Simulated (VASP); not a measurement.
# Fe2CoO4: magnetic orders

Is Fe2CoO4 a ferromagnet or an antiferromagnet at this level? The start is a computed cell from the Materials Project.

Main program and level: VASP 6.6.1; PBE, DFT+U (Co d 3.5 eV, Fe d 4.5 eV), spin-polarised, from parallel moments; plane waves and PAW (Fe, Co, O), in the first sound run; inputs show where later runs differ.

## (1) The starting structure

Symmetry: Fd-3m, No. 227, cubic system. Conventional cell: a = 8.446 Å, b = 8.446 Å, c = 8.446 Å, α = 90.00°, β = 90.00°, γ = 90.00°. Nearest to Fe lie 6 O at 2.04 Å. Co has 4 O at 1.96 Å nearest. Nearest to O lie 1 Co at 1.96 Å and 3 Fe at 2.04 Å. Farther neighbours and most contacts between anions are not listed.

As a file:

```xyz
14
Lattice="0.0000 4.2232 4.2232 4.2232 0.0000 4.2232 4.2232 4.2232 0.0000" Properties=species:S:1:pos:R:3 pbc="T T T"
Fe    3.1674    3.1674    5.2790
Fe    3.1674    5.2790    3.1674
Fe    5.2790    3.1674    3.1674
Fe    5.2790    5.2790    5.2790
Co    2.1116    2.1116    2.1116
Co    0.0000    0.0000    0.0000
O     5.3569    5.3569    7.3127
O     5.3569    7.3127    5.3569
O     7.3127    5.3569    5.3569
O     7.3127    7.3127    7.3127
O     5.2011    5.2011    3.2453
O     5.2011    3.2453    5.2011
O     3.2453    5.2011    5.2011
O     3.2453    3.2453    3.2453
```

## (2) Magnetic order, start order ferro

Each run starts from other signs of the moments at the same geometry and cutoff; gentle mixing helps it keep them. Any wave vector in a name is a fraction of the reciprocal vectors of the first cell as typed.

INCAR reads:

```
SYSTEM = Fe2CoO4
PREC = Normal
ENCUT = 480
EDIFF = 1E-06
NELM = 150
ISMEAR = -1
SIGMA = 0.1
LREAL = .FALSE.
ALGO = Normal
GGA = PE
NBANDS = 71
ISPIN = 2
MAGMOM = 4 4 4 4 3 3 0 0 0 0 0 0 0 0
LDAU = .TRUE.
LDAUTYPE = 2
LDAUL = 2 2 -1
LDAUU = 4.5 3.5 0
LDAUJ = 0 0 0
LDAUPRINT = 1
LASPH = .TRUE.
LMAXMIX = 4
LORBIT = 11
LWAVE = .FALSE.
LCHARG = .TRUE.
KPAR = 4
AMIX = 0.2
BMIX = 1E-04
AMIX_MAG = 0.8
BMIX_MAG = 1E-04
```

POSCAR reads:

```
Fe2CoO4
1.0
    0.0000000000      4.2231880100      4.2231880100
    4.2231880100      0.0000000000      4.2231880100
    4.2231880100      4.2231880100      0.0000000000
Fe Co O
4 2 8
Direct
    0.6250000000      0.6250000000      0.1250000000
    0.6250000000      0.1250000000      0.6250000000
    0.1250000000      0.6250000000      0.6250000000
    0.6250000000      0.6250000000      0.6250000000
    0.2500000000      0.2500000000      0.2500000000
    0.0000000000      0.0000000000      0.0000000000
    0.8657776000      0.8657776000      0.4026672000
    0.8657776000      0.4026672000      0.8657776000
    0.4026672000      0.8657776000      0.8657776000
    0.8657776000      0.8657776000      0.8657776000
    0.3842224000      0.3842224000      0.8473328000
    0.3842224000      0.8473328000      0.3842224000
    0.8473328000      0.3842224000      0.3842224000
    0.3842224000      0.3842224000      0.3842224000
```

KPOINTS reads:

```
Automatic mesh
0
Gamma
6 6 6
0 0 0
```

The projector-augmented-wave data sets are Fe, Co and O (PBE family, release 64).

Launch:

```bash
$ mpirun -np 4 vasp_std
```

Log:

```text
[banner, memory and clock lines left out]
running    4 mpi-ranks, on    1 nodes
 distrk:  each k-point on    1 cores,    4 groups
 distr:  one band on    1 cores,    1 groups

 POSCAR found type information on POSCAR FeCoO
 POSCAR found :  3 types and      14 ions
 LDA part: xc-table for (Slater+PW92), standard interpolation
 POSCAR, INCAR and KPOINTS ok, starting setup
 FFT: planning ... GRIDC
 FFT: planning ... GRID_SOFT
 FFT: planning ... GRID
 WAVECAR not read
 entering main loop
       N       E                     dE             d eps       ncg     rms          rms(c)
DAV:   1     0.116845989871E+04    0.11685E+04   -0.41169E+04  4544   0.154E+03
DAV:   2     0.114957740503E+03   -0.10535E+04   -0.95403E+03  4680   0.416E+02
DAV:   3    -0.102250464357E+03   -0.21721E+03   -0.19988E+03  5005   0.205E+02
DAV:   4    -0.116671840320E+03   -0.14421E+02   -0.14209E+02  5386   0.567E+01
DAV:   5    -0.117090859204E+03   -0.41902E+00   -0.41808E+00  5729   0.982E+00    0.567E+01
DAV:   6    -0.918766280464E+02    0.25214E+02   -0.58578E+01  6673   0.710E+01    0.565E+01
DAV:   7    -0.908280918548E+02    0.10485E+01   -0.24276E+01  7105   0.573E+01    0.542E+01
DAV:   8    -0.915883665828E+02   -0.76027E+00   -0.42054E+00  6085   0.199E+01    0.352E+01
DAV:   9    -0.918462967265E+02   -0.25793E+00   -0.55497E-01  6122   0.106E+01    0.232E+01
DAV:  10    -0.920739900905E+02   -0.22769E+00   -0.41424E-01  6694   0.732E+00    0.184E+00
DAV:  11    -0.920929857997E+02   -0.18996E-01   -0.25781E-01  5590   0.626E+00    0.108E+00
DAV:  12    -0.920973797739E+02   -0.43940E-02   -0.23983E-02  5028   0.106E+00    0.438E-01
DAV:  13    -0.921003118058E+02   -0.29320E-02   -0.33201E-03  6317   0.387E-01    0.378E-01
DAV:  14    -0.921022714425E+02   -0.19596E-02   -0.15555E-03  6924   0.515E-01    0.201E-01
DAV:  15    -0.921028658540E+02   -0.59441E-03   -0.18471E-03  6130   0.544E-01    0.137E-01
DAV:  16    -0.921028774174E+02   -0.11563E-04   -0.31955E-04  5244   0.122E-01    0.468E-02
DAV:  17    -0.921028803053E+02   -0.28879E-05   -0.62659E-05  5663   0.726E-02    0.671E-02
DAV:  18    -0.921028849385E+02   -0.46332E-05   -0.33775E-05  6035   0.370E-02    0.240E-02
DAV:  19    -0.921028852925E+02   -0.35394E-06   -0.65649E-06  4817   0.206E-02
   1 F= -.92102885E+02 E0= -.92102475E+02  d E =-.820804E-03  mag=    25.9991
```

It took 86 s on 4 MPI ranks of Intel Xeon Platinum 8488C (Sapphire Rapids), shared host; peak memory 1.4 GiB; 5.7 min of CPU time.

Lines that name or quote the potential files are left out of all logs, and their timing lines are given in words.

Parts of OUTCAR (step 2):

```text
ion  position               nearest neighbor table
   1  0.625  0.625  0.125-   8 2.04   9 2.04  12 2.04  13 2.04  10 2.04  14 2.04   4 2.99   2 2.99
                             3 2.99   4 2.99   2 2.99   3 2.99
   2  0.625  0.125  0.625-   7 2.04   9 2.04  11 2.04  13 2.04  10 2.04  14 2.04   4 2.99   1 2.99
                             1 2.99   3 2.99   4 2.99   3 2.99
   3  0.125  0.625  0.625-   7 2.04   8 2.04  11 2.04  12 2.04  10 2.04  14 2.04   4 2.99   1 2.99
                             2 2.99   1 2.99   2 2.99   4 2.99
   4  0.625  0.625  0.625-   7 2.04   8 2.04   9 2.04  11 2.04  12 2.04  13 2.04   1 2.99   2 2.99
                             3 2.99   1 2.99   2 2.99   3 2.99
   5  0.250  0.250  0.250-  14 1.96  12 1.96  13 1.96  11 1.96
   6  0.000  0.000  0.000-  10 1.96   8 1.96   9 1.96   7 1.96
   7  0.866  0.866  0.403-   6 1.96   3 2.04   2 2.04   4 2.04
   8  0.866  0.403  0.866-   6 1.96   3 2.04   1 2.04   4 2.04
   9  0.403  0.866  0.866-   6 1.96   2 2.04   1 2.04   4 2.04
  10  0.866  0.866  0.866-   6 1.96   2 2.04   3 2.04   1 2.04
  11  0.384  0.384  0.847-   5 1.96   3 2.04   2 2.04   4 2.04
  12  0.384  0.847  0.384-   5 1.96   3 2.04   1 2.04   4 2.04
  13  0.847  0.384  0.384-   5 1.96   2 2.04   1 2.04   4 2.04
  14  0.384  0.384  0.384-   5 1.96   2 2.04   3 2.04   1 2.04

  LATTYP: Found a face centered cubic cell.
 ALAT       =     8.4463760200

 Subroutine GETGRP returns: Found 48 space group operations
 (whereof 24 operations were pure point group operations)

The static configuration has the point symmetry T_d .
 The point group associated with its full space group is O_h .

 Found     16 irreducible k-points:

   k-points           NKPTS =     16   k-points in BZ     NKDIM =     16   number of bands    NBANDS=     71

   dimension x,y,z NGX =    32 NGY =   32 NGZ =   32
   dimension x,y,z NGXF=    64 NGYF=   64 NGZF=   64

   ENCUT  =  480.0 eV  35.28 Ry    5.94 a.u.  10.67 10.67 10.67*2*pi/ulx,y,z

   NELECT =      98.0000    total number of electrons

 k-points in reciprocal lattice and weights: Automatic mesh
   0.00000000  0.00000000  0.00000000       0.005
   0.16666667  0.00000000  0.00000000       0.037
   0.33333333  0.00000000  0.00000000       0.037
   0.50000000  0.00000000  0.00000000       0.019
   0.16666667  0.16666667  0.00000000       0.028
   0.33333333  0.16666667  0.00000000       0.111
   0.50000000  0.16666667  0.00000000       0.111
  -0.33333333  0.16666667  0.00000000       0.111
  -0.16666667  0.16666667  0.00000000       0.056
[...]
-0.33333333  0.33333333  0.16666667       0.111
  -0.33333333  0.50000000  0.16666667       0.056

atom =   1  type =  1  l = 2

 onsite density matrix

spin component  1

  0.9809 -0.0001 -0.0038 -0.0001 -0.0000
 -0.0001  0.9809 -0.0019  0.0001  0.0033
 -0.0038 -0.0019  1.0585 -0.0019 -0.0000
 -0.0001  0.0001 -0.0019  0.9809 -0.0033
 -0.0000  0.0033 -0.0000 -0.0033  1.0585

spin component  2

  0.0611  0.0038 -0.0042  0.0038 -0.0000
  0.0038  0.0611 -0.0021 -0.0038  0.0037
 -0.0042 -0.0021  0.2965 -0.0021 -0.0000
  0.0038 -0.0038 -0.0021  0.0611 -0.0037
 -0.0000  0.0037 -0.0000 -0.0037  0.2965

 occupancies and eigenvectors

  o =  0.0535  v =  0.0000  0.0000  0.0000  0.0000  0.0000  0.5774 -0.5774 -0.0000 -0.5774  0.0000      0.0000  0.0000  0.0000  0.0000  0.0000  0.0000  0.0000  0.0000  0.0000  0.0000
  o =  0.0649  v =  0.0000  0.0000  0.0000  0.0000  0.0000  0.6517  0.7516  0.0178 -0.0999 -0.0134      0.0000  0.0000  0.0000  0.0000  0.0000  0.0000  0.0000  0.0000  0.0000  0.0000
  o =  0.0649  v =  0.0000  0.0000  0.0000  0.0000  0.0000 -0.4916  0.3186 -0.0134 -0.8102 -0.0178      0.0000  0.0000  0.0000  0.0000  0.0000  0.0000  0.0000  0.0000  0.0000  0.0000
  o =  0.2966  v =  0.0000  0.0000  0.0000  0.0000  0.0000  0.0182  0.0091 -0.9998  0.0091 -0.0000      0.0000  0.0000  0.0000  0.0000  0.0000  0.0000  0.0000  0.0000  0.0000  0.0000
  o =  0.2966  v =  0.0000  0.0000  0.0000  0.0000  0.0000  0.0000  0.0158 -0.0000 -0.0158  0.9998      0.0000  0.0000  0.0000  0.0000  0.0000  0.0000  0.0000  0.0000  0.0000  0.0000
  o =  0.9805  v =  0.7825  0.1935  0.0565  0.5889  0.0165  0.0000  0.0000  0.0000  0.0000  0.0000      0.0000  0.0000  0.0000  0.0000  0.0000  0.0000  0.0000  0.0000  0.0000  0.0000
  o =  0.9805  v =  0.2283  0.7918  0.0165 -0.5635 -0.0565  0.0000  0.0000  0.0000  0.0000  0.0000      0.0000  0.0000  0.0000  0.0000  0.0000  0.0000  0.0000  0.0000  0.0000  0.0000
  o =  0.9811  v = -0.5774  0.5774  0.0000  0.5774 -0.0000  0.0000  0.0000  0.0000  0.0000  0.0000      0.0000  0.0000  0.0000  0.0000  0.0000  0.0000  0.0000  0.0000  0.0000  0.0000
  o =  1.0588  v =  0.0481  0.0240 -0.9983  0.0240  0.0000  0.0000  0.0000  0.0000  0.0000  0.0000      0.0000  0.0000  0.0000  0.0000  0.0000  0.0000  0.0000  0.0000  0.0000  0.0000
  o =  1.0588  v =  0.0000  0.0416  0.0000 -0.0416  0.9983  0.0000  0.0000  0.0000  0.0000  0.0000      0.0000  0.0000  0.0000  0.0000  0.0000  0.0000  0.0000  0.0000  0.0000  0.0000

atom =   2  type =  1  l = 2

 onsite density matrix

spin component  1

  0.9809  0.0001  0.0038 -0.0001  0.0000
  0.0001  0.9809 -0.0019 -0.0001  0.0033
  0.0038 -0.0019  1.0585  0.0019  0.0000
 -0.0001 -0.0001  0.0019  0.9809  0.0033
  0.0000  0.0033  0.0000  0.0033  1.0585

spin component  2

  0.0611 -0.0038  0.0042  0.0038 -0.0000
 -0.0038  0.0611 -0.0021  0.0038  0.0037
  0.0042 -0.0021  0.2965  0.0021 -0.0000
  0.0038  0.0038  0.0021  0.0611  0.0037
 -0.0000  0.0037 -0.0000  0.0037  0.2965

 occupancies and eigenvectors

  o =  0.0535  v =  0.0000  0.0000  0.0000  0.0000  0.0000  0.5774  0.5774  0.0000 -0.5774  0.0000      0.0000  0.0000  0.0000  0.0000  0.0000  0.0000  0.0000  0.0000  0.0000  0.0000
  o =  0.0649  v =  0.0000  0.0000  0.0000  0.0000  0.0000  0.3533  0.4607 -0.0097  0.8139 -0.0201      0.0000  0.0000  0.0000  0.0000  0.0000  0.0000  0.0000  0.0000  0.0000  0.0000
  o =  0.0649  v =  0.0000  0.0000  0.0000  0.0000  0.0000  0.7359 -0.6739 -0.0201  0.0620  0.0097      0.0000  0.0000  0.0000  0.0000  0.0000  0.0000  0.0000  0.0000  0.0000  0.0000
  o =  0.2966  v =  0.0000  0.0000  0.0000  0.0000  0.0000 -0.0028 -0.0142 -0.1561 -0.0170 -0.9875      0.0000  0.0000  0.0000  0.0000  0.0000  0.0000  0.0000  0.0000  0.0000  0.0000
  o =  0.2966  v =  0.0000  0.0000  0.0000  0.0000  0.0000  0.0180 -0.0115  0.9875  0.0065 -0.1561      0.0000  0.0000  0.0000  0.0000  0.0000  0.0000  0.0000  0.0000  0.0000  0.0000
  o =  0.9805  v =  0.7927 -0.2321 -0.0573  0.5606 -0.0137  0.0000  0.0000  0.0000  0.0000  0.0000      0.0000  0.0000  0.0000  0.0000  0.0000  0.0000  0.0000  0.0000  0.0000  0.0000
[...]
o =  0.9461  v =  0.0000  0.0000  0.0000  0.0000  0.0000  0.0000  0.0000  0.1125  0.0000  0.9937      0.0000  0.0000  0.0000  0.0000  0.0000  0.0000  0.0000  0.0000  0.0000  0.0000
  o =  0.9732  v =  0.0000  0.0000 -0.9906  0.0000  0.1370  0.0000  0.0000  0.0000  0.0000  0.0000      0.0000  0.0000  0.0000  0.0000  0.0000  0.0000  0.0000  0.0000  0.0000  0.0000
  o =  0.9732  v =  0.0000  0.0000  0.1370 -0.0000  0.9906  0.0000  0.0000  0.0000  0.0000  0.0000      0.0000  0.0000  0.0000  0.0000  0.0000  0.0000  0.0000  0.0000  0.0000  0.0000
  o =  0.9941  v =  0.0000 -0.9886  0.0000 -0.1503  0.0000  0.0000  0.0000  0.0000  0.0000  0.0000      0.0000  0.0000  0.0000  0.0000  0.0000  0.0000  0.0000  0.0000  0.0000  0.0000
  o =  0.9941  v =  1.0000  0.0000  0.0000  0.0000  0.0000  0.0000  0.0000  0.0000  0.0000  0.0000      0.0000  0.0000  0.0000  0.0000  0.0000  0.0000  0.0000  0.0000  0.0000  0.0000
  o =  0.9941  v =  0.0000 -0.1503  0.0000  0.9886  0.0000  0.0000  0.0000  0.0000  0.0000  0.0000      0.0000  0.0000  0.0000  0.0000  0.0000  0.0000  0.0000  0.0000  0.0000  0.0000

 average (electrostatic) potential at core
       1 -47.3129       2 -47.3129       3 -47.3129       4 -47.3129       5 -83.9928
       6 -83.9928       7 -70.4012       8 -70.4012       9 -70.4012      10 -70.4012
      11 -70.4012      12 -70.4012      13 -70.4012      14 -70.4012

 E-fermi :   4.6557

 spin component 1
 k-point     1 :       0.0000    0.0000    0.0000
  band No.  band energies     occupation
    ...
     58       3.7531      0.99988
     59       3.7532      0.99988
     60       3.7532      0.99988
     61       3.9446      0.99918
     62       3.9446      0.99918
     63       7.2071      0.00000
     64      11.4872      0.00000
     65      11.7526      0.00000
     66      11.7526      0.00000
     67      11.7527      0.00000
    ...

 k-point     2 :       0.1667    0.0000    0.0000
  band No.  band energies     occupation
    ...
     58       3.5252      0.99999
     59       3.7138      0.99992
     60       3.7139      0.99992
     61       3.8826      0.99956
     62       3.8827      0.99956
     63       7.6419      0.00000
     64      11.2475      0.00000
     65      11.8502      0.00000
     66      11.8502      0.00000
     67      11.9410      0.00000
    ...

 k-point     3 :       0.3333    0.0000    0.0000
  band No.  band energies     occupation
    ...
     58       3.3557      1.00000
     59       3.5851      0.99998
     60       3.5852      0.99998
     61       3.8587      0.99965
     62       3.8588      0.99965
     63       8.6104      0.00000
     64      10.6254      0.00000
     65      12.1762      0.00000
     66      12.1763      0.00000
     67      12.3332      0.00000
    ...

 k-point     4 :       0.5000    0.0000    0.0000
  band No.  band energies     occupation
    ...
     58       3.2735      1.00000
     59       3.4968      0.99999
     60       3.4968      0.99999
     61       3.8666      0.99963
     62       3.8668      0.99963
     63       9.5744      0.00000
     64       9.8175      0.00000
     65      12.3664      0.00000
     66      12.3665      0.00000
     67      12.4700      0.00000
    ...

 k-point     5 :       0.1667    0.1667    0.0000
  band No.  band energies     occupation
    ...
     58       3.6038      0.99997
     59       3.7161      0.99992
     60       3.7300      0.99990
     61       3.7300      0.99990
     62       3.9143      0.99940
     63       7.7881      0.00000
     64      11.4256      0.00000
     65      11.7930      0.00000
     66      11.7930      0.00000
     67      12.0383      0.00000
    ...

 k-point     6 :       0.3333    0.1667    0.0000
  band No.  band energies     occupation
    ...
     58       3.5092      0.99999
     59       3.5808      0.99998
     60       3.6263      0.99997
     61       3.6856      0.99994
     62       3.8669      0.99962
     63       8.5673      0.00000
     64      11.0859      0.00000
     65      11.7992      0.00000
     66      12.0655      0.00000
     67      12.4929      0.00000
    ...

  Total        3.7556410      3.7556410      3.7556410      0.0000000      0.0000000     -0.0000000
  in kB       39.9432514     39.9432514     39.9432514      0.0000000      0.0000000     -0.0000000
  external PRESSURE =      39.9432514 kB  Pullay stress =       0.0000000 kB

  energy-cutoff  :      480.00
  volume of cell :      150.64
      direct lattice vectors                 reciprocal lattice vectors
     0.000000000  4.223188010  4.223188010    -0.118393971  0.118393971  0.118393971
     4.223188010  0.000000000  4.223188010     0.118393971 -0.118393971  0.118393971
     4.223188010  4.223188010  0.000000000     0.118393971  0.118393971 -0.118393971

 POSITION                                       TOTAL-FORCE (eV/Angst)
 -----------------------------------------------------------------------------------
      3.16739      3.16739      5.27899         0.000000      0.000000      0.000000
      3.16739      5.27899      3.16739         0.000000      0.000000      0.000000
      5.27899      3.16739      3.16739         0.000000      0.000000      0.000000
      5.27899      5.27899      5.27899         0.000000      0.000000      0.000000
      2.11159      2.11159      2.11159         0.000000      0.000000      0.000000
      0.00000      0.00000      0.00000         0.000000      0.000000      0.000000
      5.35688      5.35688      7.31268         0.236316      0.236316     -0.236316
      5.35688      7.31268      5.35688         0.236316     -0.236316      0.236316
      7.31268      5.35688      5.35688        -0.236316      0.236316      0.236316
      7.31268      7.31268      7.31268        -0.236316     -0.236316     -0.236316
      5.20109      5.20109      3.24529        -0.236316     -0.236316      0.236316
      5.20109      3.24529      5.20109        -0.236316      0.236316     -0.236316
      3.24529      5.20109      5.20109         0.236316     -0.236316     -0.236316
      3.24529      3.24529      3.24529         0.236316      0.236316      0.236316
 -----------------------------------------------------------------------------------
    total drift:                                0.000000      0.000000      0.000000

  FREE ENERGIE OF THE ION-ELECTRON SYSTEM (eV)
  ---------------------------------------------------
  free  energy   TOTEN  =       -92.1028852925 eV

  energy  without entropy=      -92.1020644885  energy(sigma->0) =      -92.10247489

 total charge
# of ion       s       p       d       tot
------------------------------------------
    1        0.380   0.544   5.810   6.733
    2        0.380   0.544   5.810   6.733
    3        0.380   0.544   5.810   6.733
    4        0.380   0.544   5.810   6.733
    5        0.342   0.425   7.112   7.880
    6        0.342   0.425   7.112   7.880
    7        1.560   3.486   0.000   5.045
    8        1.560   3.486   0.000   5.045
    9        1.560   3.486   0.000   5.045
   10        1.560   3.486   0.000   5.045
   11        1.560   3.486   0.000   5.045
   12        1.560   3.486   0.000   5.045
   13        1.560   3.486   0.000   5.045
   14        1.560   3.486   0.000   5.045
--------------------------------------------------
tot         14.681  30.911  37.464  83.056

 magnetization (x)
# of ion       s       p       d       tot
------------------------------------------
    1        0.025   0.029   4.276   4.330
    2        0.025   0.029   4.276   4.330
    3        0.025   0.029   4.276   4.330
    4        0.025   0.029   4.276   4.330
    5        0.026   0.060   2.718   2.804
    6        0.026   0.060   2.718   2.804
    7        0.019   0.292   0.000   0.311
    8        0.019   0.292   0.000   0.311
    9        0.019   0.292   0.000   0.311
   10        0.019   0.292   0.000   0.311
   11        0.019   0.292   0.000   0.311
   12        0.019   0.292   0.000   0.311
   13        0.019   0.292   0.000   0.311
   14        0.019   0.292   0.000   0.311
--------------------------------------------------
tot          0.304   2.571  22.540  25.415

[... 6 further parts left out ...]
```

The magnetic state follows from one typed start and may not be the lowest. The gap is read on the k-mesh alone, so it is an upper bound where the band edges lie off the mesh.

Numbers from this step:

- electronic cycles: 19
- electrons: 98
- free energy (TOTEN): -92.1029 eV
- energy at zero smearing: -92.1025 eV
- Fermi energy: 4.656 eV
- moment of the cell, from the last line of the log: 26.00 μB
- metallic: no
- gap on the k-mesh: 1.234 eV
- least direct gap on the k-mesh: 1.234 eV

Spin moment in the PAW sphere by atom:

```tsv
atom	spin moment in the PAW sphere (μB)
Fe1	4.33
Fe2	4.33
Fe3	4.33
Fe4	4.33
Co5	2.80
Co6	2.80
O7	0.31
O8	0.31
O9	0.31
O10	0.31
O11	0.31
O12	0.31
O13	0.31
O14	0.31
```

Force by atom:

```tsv
atom	x (eV/Å)	y (eV/Å)	z (eV/Å)	size
Fe1	0.000	0.000	0.000	0.000
Fe2	0.000	0.000	0.000	0.000
Fe3	0.000	0.000	0.000	0.000
Fe4	0.000	0.000	0.000	0.000
Co5	0.000	0.000	0.000	0.000
Co6	0.000	0.000	0.000	0.000
O7	0.236	0.236	-0.236	0.409
O8	0.236	-0.236	0.236	0.409
O9	-0.236	0.236	0.236	0.409
O10	-0.236	-0.236	-0.236	0.409
O11	-0.236	-0.236	0.236	0.409
O12	-0.236	0.236	-0.236	0.409
O13	0.236	-0.236	-0.236	0.409
O14	0.236	0.236	0.236	0.409
```

Spin density in the ac plane at fractional y = 0.384, with atoms of O within 0.2 Å of it.

Ten even steps from '0' (0.01 × 1e-1 e/Å³) to '9' (7.42 × 1e-1 e/Å³), each cell a mean:
```
00000110000002320
00000353000002652
00000366200001463
00000034200000122
00000000000000000
00000000000000000
00000000000000000
00000000000000000
00000220000002200
00000364000004630
00000256200003651
00111023200000331
01595100000000000
00299100000000000
00025100000000000
00001000000000000
00000000000000000
```
Columns run along a (6.0 Å), rows up along c (6.0 Å). Atoms in or near the plane, at fractional coordinates: O at (0.87, 0.87), O at (0.38, 0.85), O at (0.85, 0.38), O at (0.38, 0.38).

[end of part 1 of 3]

[Lines on the potential files, build, host, timing and source positions are cut from VASP's logs without a mark.]

[Logs are printed without paths, hosts, clocks, repeated set-up lines and the standing remarks that a program may print on its own settings, such as how far it seeks lower states.]

[Hosts, paths, dates, database ids (printed as entryN), source tags and the programs' standing remarks are cut or masked in the printed files.]

[Runs that stopped without an error message from VASP are left out.]

[In band tables of VASP the shares of atoms and orbitals are scaled to a sum of 1 inside the atoms' spheres.]
